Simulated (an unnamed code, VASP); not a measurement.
# CaMn2Bi2: VASP beside the unnamed code, part 2 of 3

One calculation is typed for both programs; each brings its own data sets. How far apart do they land? The cell is taken from a series of VASP runs on this material, whose earlier steps may have relaxed, scaled or displaced it; both programs get it as it stands. Valence electrons are named where the data sets of a main pair hold unlike numbers.

VASP 6.6.1 and the unnamed code.

So far. Step 2 (unnamed code: single point, LDA): The run ends at a pressure of -4.74 GPa, with forces up to 0.34 eV/Å.

In doubt: warnings of the run leave room for a lower electronic state (steps 2, 7), so energies may not be the lowest and differences between runs may mislead.

### Step 3. VASP: single point, LDA

Level of this step: LDA, spin-polarised from a ferromagnetic start; plane waves and PAW (Bi_d, Mn_pv, Ca_sv) (VASP).

The same cell, functional (in two slightly different forms), mesh and smearing now go to VASP, with its own data sets.

Lines of VASP's logs that name or quote its potential files are left out.

Input file INCAR:

```
SYSTEM = CaMn2Bi2
PREC = Accurate
ENCUT = 400
EDIFF = 1E-06
NELM = 150
ISMEAR = 1
SIGMA = 0.1
LREAL = .FALSE.
ALGO = Normal
GGA = CA
NBANDS = 43
ISPIN = 2
MAGMOM = 0 0 4 4 0
LMAXMIX = 4
LORBIT = 11
LWAVE = .FALSE.
LCHARG = .FALSE.
KPAR = 4
```

Input file POSCAR:

```
CaMn2Bi2
1.0
    4.6263818529      0.0000000000      0.0000000000
   -2.3131909265      4.0065642123      0.0000000000
    0.0000000000      0.0000000000      7.7287920000
Bi Mn Ca
2 2 1
Direct
    0.3333333333      0.6666666667      0.7511910000
    0.6666666667      0.3333333333      0.2488090000
    0.3333333333      0.6666666667      0.3792650000
    0.6666666667      0.3333333333      0.6207350000
    0.0000000000      0.0000000000      0.0000000000
```

Input file KPOINTS:

```
Automatic mesh
0
Gamma
8 8 4
0 0 0
```

PAW data sets: Bi_d, Mn_pv and Ca_sv (LDA family, release 64).

Started as:

```console
$ mpirun -np 4 vasp_std
```

Numbers of over 12 decimals in the logs are rounded to 6 here.

The log of the run:

```text
[banner, memory and clock lines left out]
running    4 mpi-ranks, on    1 nodes
 distrk:  each k-point on    1 cores,    4 groups
 distr:  one band on    1 cores,    1 groups

 POSCAR found type information on POSCAR BiMnCa
 POSCAR found :  3 types and       5 ions
 LDA part: xc-table for (Slater(with rela. corr.)+CA(PZ))
 , standard interpolation
 POSCAR, INCAR and KPOINTS ok, starting setup
 FFT: planning ... GRIDC
 FFT: planning ... GRID_SOFT
 FFT: planning ... GRID
 WAVECAR not read
 entering main loop
       N       E                     dE             d eps       ncg     rms          rms(c)
DAV:   1     0.723291188815E+03    0.72329E+03   -0.31460E+04  6068   0.151E+03
DAV:   2     0.352441806949E+02   -0.68805E+03   -0.67009E+03  6051   0.474E+02
DAV:   3    -0.285470121110E+02   -0.63791E+02   -0.61875E+02  7018   0.162E+02
DAV:   4    -0.319494015459E+02   -0.34024E+01   -0.33568E+01  9037   0.357E+01
DAV:   5    -0.321424649576E+02   -0.19306E+00   -0.19249E+00  9804   0.662E+00    0.129E+01
DAV:   6    -0.345611477870E+02   -0.24187E+01   -0.52099E+01  7750   0.375E+01    0.292E+01
DAV:   7    -0.295714706279E+02    0.49897E+01   -0.19613E+01  7166   0.279E+01    0.715E+00
DAV:   8    -0.298333855289E+02   -0.26191E+00   -0.14699E+00  7530   0.492E+00    0.449E+00
DAV:   9    -0.297337157039E+02    0.99670E-01   -0.81854E-01  7781   0.682E+00    0.220E+00
DAV:  10    -0.297647715463E+02   -0.31056E-01   -0.13227E-01  7717   0.186E+00    0.179E+00
DAV:  11    -0.297698317712E+02   -0.50602E-02   -0.35976E-02  7610   0.147E+00    0.477E-01
DAV:  12    -0.297704453648E+02   -0.61359E-03   -0.75852E-03  8599   0.441E-01    0.188E-01
DAV:  13    -0.297704499298E+02   -0.45650E-05   -0.91089E-04  7802   0.179E-01    0.493E-02
DAV:  14    -0.297704614971E+02   -0.11567E-04   -0.11212E-04  7871   0.966E-02    0.152E-02
DAV:  15    -0.297704662713E+02   -0.47742E-05   -0.12053E-05  9234   0.208E-02    0.940E-03
DAV:  16    -0.297704669143E+02   -0.64299E-06   -0.14977E-06  5561   0.113E-02
   1 F= -.29770467E+02 E0= -.29771056E+02  d E =0.176827E-02  mag=     8.6845
```

Parts of OUTCAR (step 3):

```text
ion  position               nearest neighbor table
   1  0.333  0.667  0.751-   4 2.86   4 2.86   4 2.86   3 2.87   5 3.29   5 3.29   5 3.29
   2  0.667  0.333  0.249-   3 2.86   3 2.86   3 2.86   4 2.87   5 3.29   5 3.29   5 3.29
   3  0.333  0.667  0.379-   2 2.86   2 2.86   2 2.86   1 2.87
   4  0.667  0.333  0.621-   1 2.86   1 2.86   1 2.86   2 2.87
   5  0.000  0.000  0.000-   1 3.29   2 3.29   2 3.29   1 3.29   2 3.29   1 3.29

  LATTYP: Found a hexagonal cell.
 ALAT       =     4.6263818529
 C/A-ratio  =     1.6705910246

 Subroutine GETGRP returns: Found 12 space group operations
 (whereof 12 operations were pure point group operations)

The static configuration has the point symmetry D_3d.

 Found     35 irreducible k-points:

   k-points           NKPTS =     35   k-points in BZ     NKDIM =     35   number of bands    NBANDS=     43

   dimension x,y,z NGX =    30 NGY =   30 NGZ =   50
   dimension x,y,z NGXF=    60 NGYF=   60 NGZF=  100

   ENCUT  =  400.0 eV  29.40 Ry    5.42 a.u.   7.54  7.54 12.60*2*pi/ulx,y,z

   NELECT =      66.0000    total number of electrons

 k-points in reciprocal lattice and weights: Automatic mesh
   0.00000000  0.00000000  0.00000000       0.004
   0.12500000 -0.00000000  0.00000000       0.023
   0.25000000 -0.00000000  0.00000000       0.023
   0.37500000  0.00000000  0.00000000       0.023
   0.50000000 -0.00000000  0.00000000       0.012
   0.12500000  0.12500000  0.00000000       0.023
   0.25000000  0.12500000  0.00000000       0.047
   0.37500000  0.12500000  0.00000000       0.047
   0.25000000  0.25000000  0.00000000       0.023
[...]
0.25000000  0.25000000  0.50000000       0.023
   0.37500000  0.25000000  0.50000000       0.023

 average (electrostatic) potential at core
       1-105.4657       2-105.4657       3 -70.5699       4 -70.5699       5 -45.2458

 E-fermi :   4.9000

 spin component 1
 k-point     1 :       0.0000    0.0000    0.0000
  band No.  band energies     occupation
    ...
     31       2.5382      1.00000
     32       2.6443      1.00000
     33       2.6443      1.00000
     34       4.7033      1.00889
     35       4.7033      1.00889
     36       5.5661     -0.00000
     37       5.6843     -0.00000
     38       6.1458     -0.00000
     39       6.1458     -0.00000
     40       6.6491     -0.00000
    ...

 k-point     2 :       0.1250   -0.0000    0.0000
  band No.  band energies     occupation
    ...
     32       2.6279      1.00000
     33       2.6409      1.00000
     34       3.9457      1.00000
     35       4.5641      1.00001
     36       4.6208      1.00028
     37       5.7359     -0.00000
     38       5.7494     -0.00000
     39       6.4611     -0.00000
     40       6.8529     -0.00000
     41       7.2654      0.00000
    ...

 k-point     3 :       0.2500   -0.0000    0.0000
  band No.  band energies     occupation
    ...
     32       2.5787      1.00000
     33       2.5881      1.00000
     34       3.1205      1.00000
     35       3.6739      1.00000
     36       4.1906      1.00000
     37       4.9670      0.05108
     38       5.2287     -0.00002
     39       6.7460     -0.00000
     40       6.8505     -0.00000
     41       7.8180      0.00000
    ...

 k-point     4 :       0.3750    0.0000    0.0000
  band No.  band energies     occupation
    ...
     33       2.5472      1.00000
     34       2.8365      1.00000
     35       3.1922      1.00000
     36       3.7495      1.00000
     37       4.1256      1.00000
     38       4.9156      0.37018
     39       6.4789     -0.00000
     40       7.2525      0.00000
     41       7.9578      0.00000
     42       8.0503      0.00000
    ...

 k-point     5 :       0.5000   -0.0000    0.0000
  band No.  band energies     occupation
    ...
     34       2.8793      1.00000
     35       3.1541      1.00000
     36       3.5269      1.00000
     37       3.5979      1.00000
     38       4.8171      0.99724
     39       6.3557     -0.00000
     40       7.4826      0.00000
     41       7.6935      0.00000
     42       8.2278      0.00000
     43       8.2296      0.00000

 k-point     6 :       0.1250    0.1250    0.0000
  band No.  band energies     occupation
    ...
     32       2.5909      1.00000
     33       2.6187      1.00000
     34       3.3294      1.00000
     35       3.8549      1.00000
     36       4.2229      1.00000
     37       4.9970     -0.02171
     38       5.5307     -0.00000
     39       6.6713     -0.00000
     40       7.2901      0.00000
     41       7.5618      0.00000
    ...

  Total       -4.8891621     -4.8891621     -4.8613931      0.0000000      0.0000000      0.0000000
  in kB      -54.6789061    -54.6789061    -54.3683463      0.0000000      0.0000000      0.0000000
  external PRESSURE =     -54.5753861 kB  Pullay stress =       0.0000000 kB

  energy-cutoff  :      400.00
  volume of cell :      143.26
      direct lattice vectors                 reciprocal lattice vectors
     4.626381853  0.000000000  0.000000000     0.216151635  0.124795204  0.000000000
    -2.313190926  4.006564212  0.000000000     0.000000000  0.249590409  0.000000000
     0.000000000  0.000000000  7.728792000     0.000000000  0.000000000  0.129386326

 POSITION                                       TOTAL-FORCE (eV/Angst)
 -----------------------------------------------------------------------------------
     -0.00000      2.67104      5.80580         0.000000      0.000000     -0.428014
      2.31319      1.33552      1.92299        -0.000000     -0.000000      0.428014
     -0.00000      2.67104      2.93126         0.000000      0.000000      0.138586
      2.31319      1.33552      4.79753        -0.000000     -0.000000     -0.138586
      0.00000      0.00000      0.00000         0.000000      0.000000      0.000000
 -----------------------------------------------------------------------------------
    total drift:                               -0.000000      0.000000      0.000000

  FREE ENERGIE OF THE ION-ELECTRON SYSTEM (eV)
  ---------------------------------------------------
  free  energy   TOTEN  =       -29.7704669143 eV

  energy  without entropy=      -29.7722351837  energy(sigma->0) =      -29.77105634

 total charge
# of ion       s       p       d       tot
------------------------------------------
    1        1.440   1.664   9.893  12.996
    2        1.440   1.664   9.893  12.996
    3        0.268   6.159   4.965  11.392
    4        0.268   6.159   4.965  11.392
    5        2.039   5.827   0.246   8.111
--------------------------------------------------
tot          5.455  21.472  29.961  56.888

 magnetization (x)
# of ion       s       p       d       tot
------------------------------------------
    1        0.008  -0.045   0.014  -0.023
    2        0.008  -0.045   0.014  -0.023
    3        0.040   0.034   3.850   3.924
    4        0.040   0.034   3.850   3.924
    5        0.006  -0.000   0.038   0.043
--------------------------------------------------
tot          0.102  -0.022   7.767   7.846

[... 6 further parts left out ...]
```

The magnetic state follows from one typed start and may not be the lowest.

### Step 4. Differences

Known differences besides the potentials themselves: the two LDA forms differ slightly; the data sets hold 70 valence electrons in the unnamed code (on its default PAW (the set named soft_2) files) and 66 in VASP; the cutoff is 420 eV in the unnamed code and 400 eV in VASP; VASP's log shows a relativistic correction to its local exchange, the unnamed code's none; site moments are counted in spheres of each program's own size. Total energies have different zeros and are not compared.

Both answers:

```tsv
quantity	unnamed code	VASP	difference
pressure (GPa)	-4.74	-5.46	+0.72
total moment (μB)	8.95	8.68	+0.26
moment on Mn4 (μB)	4.08	3.92	+0.16
moment on Mn3 (μB)	4.08	3.92	+0.16
moment on Ca5 (μB)	0.07	0.04	+0.03
```

Forces (eV/Å; atoms numbered as in POSCAR):

```tsv
atom	unnamed code x, y, z	VASP x, y, z
Bi1	0.000, 0.000, -0.339	0.000, 0.000, -0.428
Bi2	0.000, 0.000, 0.339	0.000, 0.000, 0.428
Mn3	0.000, 0.000, 0.088	0.000, 0.000, 0.139
Mn4	0.000, 0.000, -0.088	0.000, 0.000, -0.139
Ca5	0.000, 0.000, 0.000	0.000, 0.000, 0.000
```

The forces differ by 37 meV/Å r.m.s., which is 22.7 % of the r.m.s. force of 0.164 eV/Å (both taken over all components).

### Step 5. Other set-ups

Further runs change the set-up of one program: the unnamed code's method, potentials or start, or VASP's data sets, cutoff or form of LDA. The table gives the unnamed code less VASP for each quantity, since a change that brings one quantity closer may part another.

```tsv
run	r.m.s. force difference (meV/Å)	pressure (GPa)	total moment (μB)
as above	37	0.72	0.26
cores kept as stored	37	0.72	0.26
The unnamed code's larger PAW set (cutoff 780 eV)	38	0.74	0.26
norm-conserving potentials (cutoff 1306 eV)	49	0.85	0.34
```

Wall times of the further runs, in the table's order: the unnamed code 20 s, the unnamed code 52 s and the unnamed code 64 s, on 2 threads of Arm Neoverse V2, shared host.

### Step 6. VASP: single point, r2SCAN

A single point takes one fixed geometry, so differences don't come from the geometry; what else differs is listed under the comparison.

INCAR, as its differences from that of step 3:

```diff
@@ -9,3 +9,4 @@
 ALGO = Normal
-GGA = CA
+METAGGA = R2SCAN
+LASPH = .TRUE.
 NBANDS = 43
```

POSCAR is that of step 3.

KPOINTS is that of step 3.

The projector-augmented-wave data sets are Bi_d, Mn_pv and Ca_sv (PBE family, release 64).

Started as:

```console
$ mpirun -np 4 vasp_std
```

The log of the run:

```text
[banner, memory and clock lines left out]
running    4 mpi-ranks, on    1 nodes
[...]
|                                                                             |
|               ----> ADVICE to this user running VASP <----                  |
|                                                                             |
|     You enforced a specific xc type in the INCAR file but a different       |
|     [... a line on the potential file left out ...]
|     I HOPE YOU KNOW WHAT YOU ARE DOING!                                     |
|                                                                             |

 LDA part: xc-table for (None), standard interpolation
 POSCAR, INCAR and KPOINTS ok, starting setup
[...]
entering main loop
       N       E                     dE             d eps       ncg     rms          rms(c)
DAV:   1     0.611641475441E+03    0.61164E+03   -0.32260E+04  6068   0.155E+03
DAV:   2    -0.997920499969E+02   -0.71143E+03   -0.69380E+03  6040   0.490E+02
DAV:   3    -0.166358346716E+03   -0.66566E+02   -0.64705E+02  6828   0.168E+02
DAV:   4    -0.170228021592E+03   -0.38697E+01   -0.38162E+01  9618   0.376E+01
[...]
DAV:  18    -0.155392324898E+03    0.19312E-05   -0.17344E-07  3681   0.353E-03    0.111E-03
DAV:  19    -0.155392323739E+03    0.11591E-05   -0.72831E-08  3641   0.180E-03    0.177E-04
DAV:  20    -0.155392323734E+03    0.52678E-08   -0.22803E-08  3589   0.119E-03
   1 F= -.15539232E+03 E0= -.15539188E+03  d E =-.134473E-02  mag=     9.7963
```

Parts of OUTCAR (step 6):

```text
  Total        0.5176357      0.5176357      0.0825618     -0.0000000      0.0000000      0.0000000
  in kB        5.7890811      5.7890811      0.9233456     -0.0000000      0.0000000      0.0000000
  external PRESSURE =       4.1671693 kB  Pullay stress =       0.0000000 kB

 POSITION                                       TOTAL-FORCE (eV/Angst)
 -----------------------------------------------------------------------------------
     -0.00000      2.67104      5.80580        -0.000000      0.000000      0.153325
      2.31319      1.33552      1.92299        -0.000000     -0.000000     -0.153325
     -0.00000      2.67104      2.93126         0.000000      0.000000     -0.080927
      2.31319      1.33552      4.79753         0.000000      0.000000      0.080927
      0.00000      0.00000      0.00000        -0.000000      0.000000      0.000000
 -----------------------------------------------------------------------------------
    total drift:                               -0.000000      0.000000      0.000000

  FREE ENERGIE OF THE ION-ELECTRON SYSTEM (eV)
  ---------------------------------------------------
  free  energy   TOTEN  =      -155.3923237338 eV

  energy  without entropy=     -155.3909790047  energy(sigma->0) =     -155.39187549

 magnetization (x)
# of ion       s       p       d       tot
------------------------------------------
    1        0.012  -0.034   0.016  -0.006
    2        0.012  -0.034   0.016  -0.006
    3        0.058   0.054   4.286   4.398
    4        0.058   0.054   4.286   4.398
    5        0.005   0.002   0.044   0.050
--------------------------------------------------
tot          0.144   0.043   8.647   8.834

[... 2 parts as in an earlier step ...]

[... 1 further part left out ...]
[key lines of the parts left out:]
E-fermi :   5.5951
```

SCAN-type functionals tend to overstate the moments of itinerant magnets.

### Step 7. The unnamed code: single point, r2SCAN

The same cell, functional, mesh and smearing now go to the unnamed code, which takes its cutoff from its data sets.

The cell is taken from a series of VASP runs on this material, whose earlier steps may have relaxed, scaled or displaced it; both programs get it as it stands.

Input file input.yaml:

```yaml
crystal:
  lattice:
    - [4.6263818529, 0.0, 0.0]
    - [-2.3131909265, 4.0065642123, 0.0]
    - [0.0, 0.0, 7.728792]
  atoms:
    - { symbol: Bi, position: [0.3333333333, 0.6666666667, 0.751191] }
    - { symbol: Bi, position: [0.6666666667, 0.3333333333, 0.248809] }
    - { symbol: Mn, position: [0.3333333333, 0.6666666667, 0.379265], spin: 4.0 }
    - { symbol: Mn, position: [0.6666666667, 0.3333333333, 0.620735], spin: 4.0 }
    - { symbol: Ca, position: [0.0, 0.0, 0.0] }
hamiltonian:
  xc: r2scan
  pseudopotentials: { kind: paw }
magnetization:
  spin_polarized: true
kpoints:
  mp_grid: { grid: [8, 8, 4] }
scf:
  occupations: { method: methfessel_paxton, width: 0.1 }
  n_extra_bands: 11
output:
  forces: true
  stress: true
  eigenvalues: true
  write_density: true
  write_potential: true
  elf: true
  volumetric_format: npy
```

Started as:

```console
$ dft run input.yaml --threads 2 --pin off --max-ram 4608MiB --backend cpu --events-out ev --progress --plain --runs-dir out
```

The log of the run:

```text
[...]
Crystal: 5 atoms, lattice volume = 143.260 Å³
Basis set: ecut = 500 eV, 3695 PW (Γ), exchange–correlation on 144×144×240 points (64 copies of the dense FFT grid, shifted against one another)
Bands: 46, of which v1, the nominal top of the filled ones, is band 35 counted from 1 (34 counted from 0)
[...]
k-point 1 ↑: bands = [... 31 lower, 5.2057, 5.5084, 5.5169, 5.5169, 8.5551, 8.8419, 8.8419, 9.8587, ... 7 higher]
  k-point 2 ↑: bands = [... 31 lower, 5.2179, 5.5135, 5.5135, 5.6045, 7.8420, 9.1818, 9.1818, 9.3719, ... 7 higher]
  k-point 34 ↓: bands = [... 31 lower, 9.9975, 10.0530, 10.1072, 10.6818, 10.8744, 10.9688, 11.2353, 11.3848, ... 7 higher]
[key lines of the parts left out:]
SCF converged after 18 iterations
Magnetization: 9.7968 μB (39.8984 up, 30.1016 down)
Free energy (F): -34453.472151 eV
Fermi energy:    9.594301 eV
P = ⅓ Tr σ = 0.6336 GPa (6.336 kbar)
```

Wall time 48 s (2 threads of Arm Neoverse V2, shared host); peak memory 1 GiB.

For the pressure, step 4 gave -4.74 GPa; this run, with r2SCAN and cutoff 500 eV, gives 0.634 GPa.

### Step 8. Differences

What differs besides the data sets and the points named for the pairs above, as far as they apply: VASP keeps PBE cores, the unnamed code makes them for the functional; the data sets hold 70 valence electrons in the unnamed code (on its default PAW (the set named soft_2) files) and 66 in VASP; the cutoff is 500 eV in the unnamed code and 400 eV in VASP; in our runs with r2SCAN, forces from VASP's data set Ca_sv part from the unnamed code's all-electron ones, so neither program is the reference here. Total energies have different zeros and are not compared.

The two programs side by side:

```tsv
quantity	unnamed code	VASP	difference
pressure (GPa)	0.63	0.42	+0.22
pressure without the unnamed code's Pulay correction (GPa)	0.58	0.42	+0.17
total moment (μB)	9.80	9.80	0.00
moment on Mn4 (μB)	4.47	4.40	+0.08
moment on Mn3 (μB)	4.47	4.40	+0.08
moment on Ca5 (μB)	0.07	0.05	+0.02
```

Forces (eV/Å; atoms numbered as in POSCAR):

```tsv
atom	unnamed code x, y, z	VASP x, y, z
Bi1	0.000, 0.000, 0.159	0.000, 0.000, 0.153
Bi2	0.000, 0.000, -0.159	0.000, 0.000, -0.153
Mn3	0.000, 0.000, -0.073	0.000, 0.000, -0.081
Mn4	0.000, 0.000, 0.073	0.000, 0.000, 0.081
Ca5	0.000, 0.000, 0.000	0.000, 0.000, 0.000
```

The forces differ by 3.8 meV/Å r.m.s., which is 6.0 % of the r.m.s. force of 0.063 eV/Å (both taken over all components). The unnamed code's pressure holds a Pulay correction of 0.05 GPa; VASP's holds none.

(Part 2 of 3 ends here.)

[Lines on the potential files, build, host, timing and source positions are cut from VASP's logs without a mark.]

[Logs are printed without paths, hosts, clocks, repeated set-up lines and the standing remarks that a program may print on its own settings, such as how far it seeks lower states.]

[Hosts, paths, dates, database ids (printed as entryN), source tags and the programs' standing remarks are cut or masked in the printed files.]

[VASP runs that did not converge can be left out without a line of their own.]
